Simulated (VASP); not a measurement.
# NaHg2 (P6/mmm) in VASP: electric field gradients with r2SCAN

Aim: the electric field gradients of NaHg2 with r2SCAN.

All numbers are computed with VASP 6.6.1; they aren't measurements. Logs are shortened: lines on timing, memory, paths and dates and some standing lists are left out, and cuts for length are marked.

## (1) The cell of the first run

Symmetry: P6/mmm, No. 191, hexagonal system. The conventional cell has a = 5.029 Å, b = 5.029 Å, c = 3.230 Å, α = 90.00°, β = 90.00°, γ = 120.00°. Within 4.2 Å of Na (site symmetry 6/mmm) lie 2 Na at 3.23 Å and 12 Hg at 3.32 Å. Within 3.8 Å of Hg (site symmetry -6m2) lie 5 Hg at 2.90 to 3.23 Å and 6 Na at 3.32 Å.

## (2) Electric field gradients, r2SCAN

Input file POSCAR:

```
NaHg2
1.0
    5.0290000000      0.0000000000      0.0000000000
   -2.5145000000      4.3552417556      0.0000000000
    0.0000000000      0.0000000000      3.2304000000
Na Hg
1 2
Direct
    0.0000000000      0.0000000000      0.0000000000
    0.3333333333      0.6666666667      0.5000000000
    0.6666666667      0.3333333333      0.5000000000
```

Input file INCAR.step1:

```
SYSTEM = NaHg2
ALGO = Normal ; EDIFF = 1E-4
ENCUT = 520 ; GGA = PE
ISMEAR = -1 ; LASPH = .True.
LCHARG = .False. ; LREAL = .False.
LWAVE = .True. ; NBANDS = 22
NELM = 80 ; PREC = Accurate
SIGMA = 0.05
```

Input file INCAR.step2:

```
SYSTEM = NaHg2
ALGO = Normal ; EDIFF = 1E-8
ENCUT = 520 ; ISIF = 2
ISMEAR = -1 ; ISTART = 1
LASPH = .True. ; LCHARG = .False.
LEFG = .True. ; LMIXTAU = .True.
LREAL = .False. ; LWAVE = .False.
METAGGA = R2SCAN ; NBANDS = 22
NELM = 80 ; PREC = Accurate
SIGMA = 0.05
```

Input file KPOINTS:

```
k-points
0
Gamma
  7 7 9
  0 0 0
```

Potentials or basis: VASP PAW PBE potentials, release 64 (Na_pv, Hg).

Launch:

```
cat potpaw_PBE.64/Na_pv/POTCAR potpaw_PBE.64/Hg/POTCAR > POTCAR
cp INCAR.step1 INCAR
mpirun -np 1 vasp_std > vasp.out
cp INCAR.step2 INCAR
mpirun -np 1 vasp_std > vasp.out
```

OUTCAR:

```text
SYSTEM = NaHg2
   EDIFF = 1E-8
   ENCUT = 520
   ISIF = 2
   ISMEAR = -1
   ISTART = 1
   LASPH = .True.
   LREAL = .False.
   METAGGA = R2SCAN
   NELM = 80
   PREC = Accurate

 ion  position               nearest neighbor table
   1  0.000  0.000  0.000-   2 3.32   3 3.32   2 3.32   3 3.32   2 3.32   2 3.32   3 3.32   3 3.32
                             3 3.32   3 3.32   2 3.32   2 3.32
   2  0.333  0.667  0.500-   3 2.90   3 2.90   3 2.90   1 3.32   1 3.32   1 3.32   1 3.32   1 3.32
                             1 3.32
   3  0.667  0.333  0.500-   2 2.90   2 2.90   2 2.90   1 3.32   1 3.32   1 3.32   1 3.32   1 3.32
                             1 3.32

  LATTYP: Found a hexagonal cell.
 ALAT       =     5.0290000000
 C/A-ratio  =     0.6423543448

  Lattice vectors:

 A1 = (   5.0290000000,   0.0000000000,   0.0000000000)
 A2 = (  -2.5145000000,   4.3552417556,   0.0000000000)
 A3 = (   0.0000000000,   0.0000000000,   3.2304000000)

Analysis of symmetry for initial positions (statically):
=====================================================================
 Subroutine PRICEL returns:
 Original cell was already a primitive cell.

 Routine SETGRP: Setting up the symmetry group for a
 hexagonal supercell.

 Subroutine GETGRP returns: Found 24 space group operations
 (whereof 24 operations were pure point group operations)
 out of a pool of 24 trial point group operations.

The static configuration has the point symmetry D_6h.

Analysis of symmetry for dynamics (positions and initial velocities):
=====================================================================
 Subroutine PRICEL returns:
 Original cell was already a primitive cell.

 Routine SETGRP: Setting up the symmetry group for a
 hexagonal supercell.

 Subroutine GETGRP returns: Found 24 space group operations
 (whereof 24 operations were pure point group operations)
 out of a pool of 24 trial point group operations.

The dynamic configuration has the point symmetry D_6h.

 Subroutine INISYM returns: Found 24 space group operations
 (whereof 24 operations are pure point group operations),
 and found     1 'primitive' translations

----------------------------------------------------------------------------------------

                                     Primitive cell

  volume of cell :      70.7539

  direct lattice vectors                    reciprocal lattice vectors
     5.029000000  0.000000000  0.000000000     0.198846689  0.114804190  0.000000000
    -2.514500000  4.355241756  0.000000000     0.000000000  0.229608379  0.000000000
     0.000000000  0.000000000  3.230400000     0.000000000  0.000000000  0.309559188

  length of vectors
     5.029000000  5.029000000  3.230400000     0.229608379  0.229608379  0.309559188

  position of ions in fractional coordinates (direct lattice)
     0.000000000  0.000000000  0.000000000
     0.333333333  0.666666667  0.500000000
     0.666666667  0.333333333  0.500000000

  ion indices of the primitive-cell ions
   primitive index   ion index
                 1           1
                 2           2
                 3           3

----------------------------------------------------------------------------------------

 KPOINTS: k-points

Automatic generation of k-mesh.
 Grid dimensions read from file:
 generate k-points for:    7    7    9

 Generating k-lattice:

  Cartesian coordinates                     Fractional coordinates (reciprocal lattice)
     0.028406670  0.016400599  0.000000000     0.142857143  0.000000000  0.000000000
     0.000000000  0.032801197  0.000000000     0.000000000  0.142857143  0.000000000
     0.000000000  0.000000000  0.034395465     0.000000000  0.000000000  0.111111111

  Length of vectors
     0.032801197  0.032801197  0.034395465

  Shift w.r.t. Gamma in fractional coordinates (k-lattice)
     0.000000000  0.000000000  0.000000000

 Subroutine IBZKPT returns following result:
 ===========================================

 Found     40 irreducible k-points:

 Following reciprocal coordinates:
            Coordinates               Weight
  0.000000  0.000000  0.000000      1.000000
  0.142857 -0.000000  0.000000      6.000000
  0.285714 -0.000000  0.000000      6.000000
  0.428571 -0.000000  0.000000      6.000000
  0.142857  0.142857  0.000000      6.000000
  0.285714  0.142857  0.000000     12.000000
[... 16 lines left out ...]
  0.428571  0.142857  0.222222     12.000000
  0.285714  0.285714  0.222222     12.000000
 [... further k-points ...]
   k-points           NKPTS =     40   k-points in BZ     NKDIM =     40   number of bands    NBANDS=     22
   number of dos      NEDOS =    301   number of ions     NIONS =      3
   total plane-waves  NPLWV =  38400
   dimension x,y,z NGX =    40 NGY =   40 NGZ =   24
   dimension x,y,z NGXF=    80 NGYF=   80 NGZF=   48
   ions per type =               1   2
   NGX,Y,Z   is equivalent  to a cutoff of  13.22, 13.22, 12.35 a.u.
   NGXF,Y,Z  is equivalent  to a cutoff of  26.45, 26.45, 24.70 a.u.
 SYSTEM =  NaHg2
   PREC   = accura    normal or accurate (medium, high low for compatibility)
   ISTART =      1    job   : 0-new  1-cont  2-samecut
   ICHARG =      0    charge: 1-file 2-atom 10-const
   ISPIN  =      1    spin polarized calculation?
   LNONCOLLINEAR =      F non collinear calculations
   LSORBIT =      F    spin-orbit coupling
   LASPH  =      T    aspherical Exc in radial PAW
   ENCUT  =  520.0 eV  38.22 Ry    6.18 a.u.   9.35  9.35  6.01*2*pi/ulx,y,z
   NELM   =     80;   NELMIN=  2; NELMDL=  0     # of ELM steps
   EDIFF  = 0.1E-07   stopping-criterion for ELM
   LREAL  =      F    real-space projection
   EDIFFG = 0.1E-06   stopping-criterion for IOM
   NSW    =      0    number of steps for IOM
   IBRION =     -1    ionic relax: 0-MD 1-quasi-New 2-CG
   NFREE  =      0    steps in history (QN), initial steepest desc. (CG)
   ISIF   =      2    stress and relaxation
   ISYM   =      2    0-nonsym 1-usesym 2-fastsym
   POTIM  = 0.5000    time-step for ionic-motion
   TEBEG  =    0.0;   TEEND  =   0.0 temperature during run
   PSTRESS=    0.0 pullay stress
   NELECT =      31.0000    total number of electrons
   NUPDOWN=      -1.0000    fix difference up-down
   EMIN   =  10.00;   EMAX   =-10.00  energy-range for DOS
   EFERMI =   0.00;   METHOD = LEGACY
   ISMEAR =    -1;   SIGMA  =   0.05  broadening in eV -4-tet -1-fermi 0-gaus
   EFERMI_NEDOS =   21; number of points for ismear=-14 and -15
   IALGO  =     38    algorithm
   IMIX   =      4    mixing-type and parameters
     AMIX     =   0.40;   BMIX     =  1.00
     AMIX_MAG =   1.60;   BMIX_MAG =  1.00
  volume/ion in A,a.u.               =      23.58       159.16
  Fermi-wavevector in a.u.,A,eV,Ry     =   1.243403  2.349691 21.035309  1.546052
  Thomas-Fermi vector in A             =   2.377716
   LORBIT       =      0    0 simple, 1 ext, 2 COOP (PROOUT), +10 PAW based schemes
   METAGGA = R2SCAN    functional components
   LHFCALC =     F    Hartree Fock is set to
   AEXX    =    0.0000 exact exchange contribution
   IVDW    =     0    specifies the selected vdW correction
   LEPSILON=     F    determine dielectric tensor
   LRPA    =     F    only Hartree local field effects (RPA)
 non-spin polarized calculation
  energy-cutoff  :      520.00
  volume of cell :       70.75
 maximum number of plane-waves:      1926
 NGX is ok and might be reduce to    40
   NGX = 19   NGY = 19   NGZ = 13

 number of electron      30.9999991 magnetization

 Free energy of the ion-electron system (eV)
  ---------------------------------------------------
  ext. energy  EPLUGINS =         0.00000000
  ---------------------------------------------------
  free energy    TOTEN  =      -103.08166906 eV

  energy without entropy =     -103.07404845  energy(sigma->0) =     -103.07785876

 E-fermi :   2.4656     XC(G=0): -10.4243

 val. band max:        2.3674994788   @ k =   0.2857  -0.0000   0.0000
 cond. band min:       2.4704510851   @ k =   0.0000   0.0000   0.1111
 fundamental gap:      0.1029516062
 Fermi energy:         2.4655657682

 k-point     1 :       0.0000    0.0000    0.0000
  band No.  band energies     occupation
      1     -23.2675      2.00000
      2     -23.2651      2.00000
      3     -23.2649      2.00000
      4      -6.2576      2.00000
      5      -5.8442      2.00000
      6      -5.3492      2.00000
[... 14 lines left out ...]
     21      10.2711      0.00000
     22      13.9352      0.00000

 k-point     2 :       0.1429   -0.0000    0.0000
  band No.  band energies     occupation
      1     -23.2675      2.00000
      2     -23.2653      2.00000
      3     -23.2651      2.00000
      4      -6.1450      2.00000
      5      -5.8046      2.00000
      6      -5.5222      2.00000
[... 14 lines left out ...]
     21      10.4795      0.00000
     22      13.9534      0.00000

 k-point     3 :       0.2857   -0.0000    0.0000
  band No.  band energies     occupation
      1     -23.2675      2.00000
      2     -23.2659      2.00000
      3     -23.2652      2.00000
      4      -5.9755      2.00000
      5      -5.7404      2.00000
      6      -5.6947      2.00000
[... 14 lines left out ...]
     21      11.0714      0.00000
     22      13.9215      0.00000

 k-point     4 :       0.4286   -0.0000    0.0000
  band No.  band energies     occupation
      1     -23.2675      2.00000
      2     -23.2664      2.00000
      3     -23.2652      2.00000
      4      -5.9778      2.00000
      5      -5.7899      2.00000
      6      -5.7655      2.00000
[... 14 lines left out ...]
     21      12.0465      0.00000
     22      13.8646      0.00000

 k-point     5 :       0.1429    0.1429    0.0000
  band No.  band energies     occupation
      1     -23.2675      2.00000
      2     -23.2656      2.00000
      3     -23.2653      2.00000
      4      -6.0076      2.00000
      5      -5.7389      2.00000
      6      -5.6663      2.00000
[... 417 lines left out ...]
 k-point    22 :       0.2857    0.1429    0.2222
  band No.  band energies     occupation
      1     -23.2978      2.00000
      2     -23.2622      2.00000
      3     -23.2617      2.00000
      4      -5.9413      2.00000
      5      -5.6870      2.00000
      6      -5.6331      2.00000
[... 14 lines left out ...]
     21      11.3964      0.00000
     22      11.9280      0.00000

 k-point    23 :       0.4286    0.1429    0.2222
  band No.  band energies     occupation
      1     -23.2978      2.00000
      2     -23.2624      2.00000
      3     -23.2617      2.00000
      4      -5.9866      2.00000
      5      -5.7062      2.00000
      6      -5.6123      2.00000
[... 14 lines left out ...]
     21      11.1127      0.00000
     22      11.6559      0.00000

 k-point    24 :       0.2857    0.2857    0.2222
  band No.  band energies     occupation
      1     -23.2978      2.00000
      2     -23.2621      2.00000
      3     -23.2620      2.00000
      4      -6.0292      2.00000
      5      -5.6442      2.00000
      6      -5.6344      2.00000
[... 14 lines left out ...]
     21      10.6744      0.00000
     22      11.0366      0.00000

 [... further k-points ...]
[... 5 lines left out ...]
  --------------------------------------------------------------------------------------
  -------------------------------------------------------------------------------------
  Total        0.5898738      0.5898738      0.3683733     -0.0000000     -0.0000000     -0.0000000
  in kB       13.3573242     13.3573242      8.3415847     -0.0000000     -0.0000000     -0.0000000
  external PRESSURE =      11.6854110 kB  Pullay stress =       0.0000000 kB

 VOLUME and BASIS-vectors are now :
 -----------------------------------------------------------------------------
  energy-cutoff  :      520.00
  volume of cell :       70.75
      direct lattice vectors                 reciprocal lattice vectors
     5.029000000  0.000000000  0.000000000     0.198846689  0.114804190  0.000000000
    -2.514500000  4.355241756  0.000000000     0.000000000  0.229608379  0.000000000
     0.000000000  0.000000000  3.230400000     0.000000000  0.000000000  0.309559188

 POSITION                                       TOTAL-FORCE (eV/Angst)
 -----------------------------------------------------------------------------------
      0.00000      0.00000      0.00000         0.000000      0.000000      0.000000
     -0.00000      2.90349      1.61520        -0.000000      0.000000      0.000000
      2.51450      1.45175      1.61520        -0.000000     -0.000000      0.000000
 -----------------------------------------------------------------------------------
    total drift:                                0.000000     -0.000000      0.000000

  FREE ENERGIE OF THE ION-ELECTRON SYSTEM (eV)
  ---------------------------------------------------
  free  energy   TOTEN  =      -103.0816690646 eV

  energy  without entropy=     -103.0740484526  energy(sigma->0) =     -103.07785876

 Electric field gradients (V/A^2)
---------------------------------------------------------------------
 ion       V_xx      V_yy      V_zz      V_xy      V_xz      V_yz
---------------------------------------------------------------------
   1      -3.022    -3.027     6.048    -0.004     0.000     0.000
   2     -83.078   -83.079   166.157    -0.000     0.000    -0.000
   3     -83.078   -83.079   166.157    -0.000     0.000     0.000
---------------------------------------------------------------------

 Electric field gradients after diagonalization (V/A^2)
 (convention: |V_zz| > |V_xx| > |V_yy|)
----------------------------------------------------------------------
 ion       V_xx      V_yy      V_zz     asymmetry (V_yy - V_xx)/ V_zz
----------------------------------------------------------------------
   1      -3.029    -3.019     6.048       0.002
   2     -83.079   -83.078   166.157       0.000
   3     -83.079   -83.078   166.157       0.000
----------------------------------------------------------------------

           NMR quadrupolar parameters

 Cq : quadrupolar parameter    Cq=e*Q*V_zz/h
 eta: asymmetry parameters     (V_yy - V_xx)/ V_zz
 Q  : nuclear electric quadrupole moment in mb (millibarn)
----------------------------------------------------------------------
 ion       Cq(MHz)       eta       Q (mb)
----------------------------------------------------------------------
   1       0.015       0.002       1.000
   2       0.402       0.000       1.000
   3       0.402       0.000       1.000
----------------------------------------------------------------------
```

Run time: 6 min. Hardware: 1 thread of AMD EPYC 7R43 (Zen 3), shared host; peak memory 0.19 GiB.

Results:

```
Free energy : -103.0817 eV
Pressure    : 1.2 GPa
```

Electric field gradients, principal values (V/Å²):
| atom | least | middle | greatest (by size) |
| --- | --- | --- | --- |
| 1 Na | -3.019 | -3.029 | 6.048 |
| 2 Hg | -83.078 | -83.079 | 166.157 |
| 3 Hg | -83.078 | -83.079 | 166.157 |

Caveat: without QUAD_EFG the Cq values of the log hold for a quadrupole moment of 1 mb, not for the nuclei; the PAW data sets were made with another functional, which shifts forces and pressure a little; spin-orbit coupling is left out, which moves the levels of the heavy elements.
